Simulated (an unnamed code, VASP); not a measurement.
# Na3BiO3 (I-43m) in two plane-wave programs, part 3 of 3

One calculation is typed for both programs; each brings its own data sets. How far apart do they land? Of the first pair: The structure shown is the start of the unnamed-code relaxation below; VASP solves that cell, so the two are compared at the walk's first step.

VASP 6.6.1 and the unnamed code.

So far. Step 4 (Differences): The forces differ by 35 meV/Å r.m.s., which is 28.7 % of the r.m.s. force of 0.123 eV/Å (both taken over all components). Step 5 (unnamed code: relaxation, LDA): This is the run of step 2 again, met here at its other cell.

### 6. VASP: single point, LDA, relaxed cell, pair 2

Level of this step: LDA; plane waves and PAW (Na_pv, Bi_d, O) (VASP).

The same cell, functional (in two slightly different forms), mesh and smearing now go to VASP, with its own data sets.

Input file INCAR:

```
SYSTEM = Na3BiO3
PREC = Accurate
ENCUT = 600
EDIFF = 1E-06
NELM = 120
ISMEAR = -1
SIGMA = 0.01
LREAL = .FALSE.
ALGO = Normal
GGA = CA
NBANDS = 128
LORBIT = 11
LWAVE = .FALSE.
LCHARG = .FALSE.
ISIF = 2
LASPH = .TRUE.
GGA_COMPAT = .FALSE.
EFERMI = MIDGAP
KPAR = 4
```

Input file POSCAR:

```
Na3BiO3
1.0
   -4.7144680203      4.7144680203      4.7144680203
    4.7144680203     -4.7144680203      4.7144680203
    4.7144680203      4.7144680203     -4.7144680203
Na Bi O
12 4 12
Direct
    0.2462619278      0.7209102993      0.7209102993
    0.7209102993      0.7209102993      0.2462619278
    0.7209102993      0.2462619278      0.7209102993
    0.0000000000      0.5253516286      0.2790897007
    0.0000000000      0.2790897007      0.5253516286
    0.7537380722      0.4746483714      0.4746483714
    0.4746483714      0.4746483714      0.7537380722
    0.5253516286      0.2790897007      0.0000000000
    0.2790897007      0.0000000000      0.5253516286
    0.5253516286      0.0000000000      0.2790897007
    0.4746483714      0.7537380722      0.4746483714
    0.2790897007      0.5253516286      0.0000000000
    0.0000000000      0.7196133250      0.0000000000
    0.0000000000      0.0000000000      0.7196133250
    0.2803866750      0.2803866750      0.2803866750
    0.7196133250      0.0000000000      0.0000000000
    0.4845084932      0.2548675597      0.4845084932
    0.2548675597      0.4845084932      0.4845084932
    0.4845084932      0.4845084932      0.2548675597
    0.5154915068      0.7703590666      0.0000000000
    0.7703590666      0.0000000000      0.5154915068
    0.5154915068      0.0000000000      0.7703590666
    0.2296409334      0.7451324403      0.2296409334
    0.7703590666      0.5154915068      0.0000000000
    0.0000000000      0.5154915068      0.7703590666
    0.2296409334      0.2296409334      0.7451324403
    0.7451324403      0.2296409334      0.2296409334
    0.0000000000      0.7703590666      0.5154915068
```

Input file KPOINTS:

```
Automatic mesh
0
Gamma
4 4 4
0 0 0
```

Potentials, in the order of the species: Na_pv, Bi_d and O (LDA family, release 64).

The run is started by

```console
$ mpirun -np 4 vasp_std
```

The program printed:

```text
[banner, memory and clock lines left out]
running    4 mpi-ranks, on    1 nodes
[...]
[... a notice as in an earlier step ...]

 LDA part: xc-table for (Slater(with rela. corr.)+CA(PZ))
 , standard interpolation
 POSCAR, INCAR and KPOINTS ok, starting setup
[...]
entering main loop
       N       E                     dE             d eps       ncg     rms          rms(c)
DAV:   1     0.356834793205E+04    0.35683E+04   -0.11320E+05  2056   0.233E+03
DAV:   2     0.596910894882E+03   -0.29714E+04   -0.28916E+04  2088   0.692E+02
DAV:   3    -0.948672081751E+02   -0.69178E+03   -0.66603E+03  2248   0.295E+02
DAV:   4    -0.175724232911E+03   -0.80857E+02   -0.79478E+02  2424   0.915E+01
[...]
DAV:  14    -0.145413539506E+03    0.16027E-04   -0.25526E-04  2664   0.105E-01    0.125E-02
DAV:  15    -0.145413540013E+03   -0.50713E-06   -0.18114E-05  2424   0.181E-02    0.808E-03
DAV:  16    -0.145413539063E+03    0.95027E-06   -0.20576E-06  1616   0.829E-03
   1 F= -.14541354E+03 E0= -.14541354E+03  d E =0.000000E+00
```

OUTCAR, selected parts (step 6):

```text
  Total        0.4284418      0.4284418      0.4284418      0.0000000      0.0000000     -0.0000000
  in kB        1.6377377      1.6377377      1.6377377      0.0000000      0.0000000     -0.0000000
  external PRESSURE =       1.6377377 kB  Pullay stress =       0.0000000 kB

 POSITION                                       TOTAL-FORCE (eV/Angst)
 -----------------------------------------------------------------------------------
      5.63642      1.16099      1.16099         0.000946     -0.002089     -0.002089
      1.16099      1.16099      5.63642        -0.002089     -0.002089      0.000946
      1.16099      5.63642      1.16099        -0.002089      0.000946     -0.002089
      3.79251     -1.16099      1.16099        -0.000946      0.002089     -0.002089
      3.79251      1.16099     -1.16099        -0.000946     -0.002089      0.002089
      0.92196      3.55347      3.55347         0.000946      0.002089      0.002089
      3.55347      3.55347      0.92196         0.002089      0.002089      0.000946
     -1.16099      1.16099      3.79251         0.002089     -0.002089     -0.000946
      1.16099      3.79251     -1.16099        -0.002089     -0.000946      0.002089
     -1.16099      3.79251      1.16099         0.002089     -0.000946     -0.002089
      3.55347      0.92196      3.55347         0.002089      0.000946      0.002089
      1.16099     -1.16099      3.79251        -0.002089      0.002089     -0.000946
      3.39259     -3.39259      3.39259         0.073684     -0.073684      0.073684
      3.39259      3.39259     -3.39259         0.073684      0.073684     -0.073684
[...]
-----------------------------------------------------------------------------------
    total drift:                                0.000003      0.000003      0.000004

  FREE ENERGIE OF THE ION-ELECTRON SYSTEM (eV)
  ---------------------------------------------------
  free  energy   TOTEN  =      -145.4135390632 eV

  energy  without entropy=     -145.4135390632  energy(sigma->0) =     -145.41353906

[... 1 part as in an earlier step ...]

[... 2 further parts left out ...]
[key lines of the parts left out:]
E-fermi :   3.4480
```

The run ends at a pressure of 0.16 GPa, with forces up to 0.13 eV/Å.

### 7. Side by side

What differs besides the data sets and the points named for the pairs above, as far as they apply: the data sets hold 240 valence electrons in the unnamed code (on its default PAW (the set named soft_2) files) and 216 in VASP; the cutoff is 420 eV in the unnamed code and 600 eV in VASP; the unnamed code's pressure holds a Pulay correction, VASP's none. Total energies have different zeros and are not compared.

Compared:

```csv
quantity,unnamed code,VASP,difference
pressure (GPa),0.00,0.16,-0.17
gap on the k mesh (eV),3.028,3.018,+0.010
```

Forces on 7 of the 28 atoms, those with the largest forces and the largest differences (eV/Å; atoms numbered as in POSCAR):

```
atom         unnamed x, y, z            VASP x, y, z
Bi13    0.002, -0.002, 0.002    0.074, -0.074, 0.074
Bi14    0.002, 0.002, -0.002    0.074, 0.074, -0.074
Bi15  -0.002, -0.002, -0.002  -0.074, -0.074, -0.074
Bi16    -0.002, 0.002, 0.002    -0.074, 0.074, 0.074
 O26   -0.001, -0.001, 0.002     0.001, 0.001, 0.065
 O27   0.002, -0.001, -0.001     0.065, 0.001, 0.001
 O28   -0.002, -0.001, 0.001   -0.065, 0.001, -0.001
```

The forces differ by 36 meV/Å r.m.s., where the r.m.s. force is 0.001 eV/Å in the unnamed code and 0.037 eV/Å in VASP: the atoms lie near their places of rest in the unnamed code, so a percentage would say little (all taken over all components). A gap on the mesh is an upper bound, since the band edges may lie between its points; neither run holds spin-orbit coupling, which can move the band edges of a compound of Bi.

### 8. What came out

| Quantity | Value |
| --- | --- |
| r.m.s. force difference (single point, LDA, start cell, pair 1) | 35 meV/Å |
| r.m.s. force difference (single point, LDA, relaxed cell, pair 2) | 36 meV/Å |

In words: The r.m.s. force difference is 36 meV/Å (single point, LDA, relaxed cell, pair 2), beyond the 12 meV/Å picked in this series as the mark of a large difference. The data sets hold unlike numbers of valence electrons (240 in the unnamed code and 216 in VASP), so part of the differences may come from the potentials. What causes the difference of the single point, LDA, start cell, pair 1 pair stays open here. What causes the difference of the single point, LDA, relaxed cell, pair 2 pair stays open here. How closely two codes agree says nothing of how well the functional describes the real material.

[Lines on the potential files, build, host, timing and source positions are cut from VASP's logs without a mark.]

[Logs are printed without paths, hosts, clocks, repeated set-up lines and the standing remarks that a program may print on its own settings, such as how far it seeks lower states.]

[Hosts, paths, dates, database ids (printed as entryN), source tags and the programs' standing remarks are cut or masked in the printed files.]

[VASP runs that did not converge can be left out without a line of their own.]
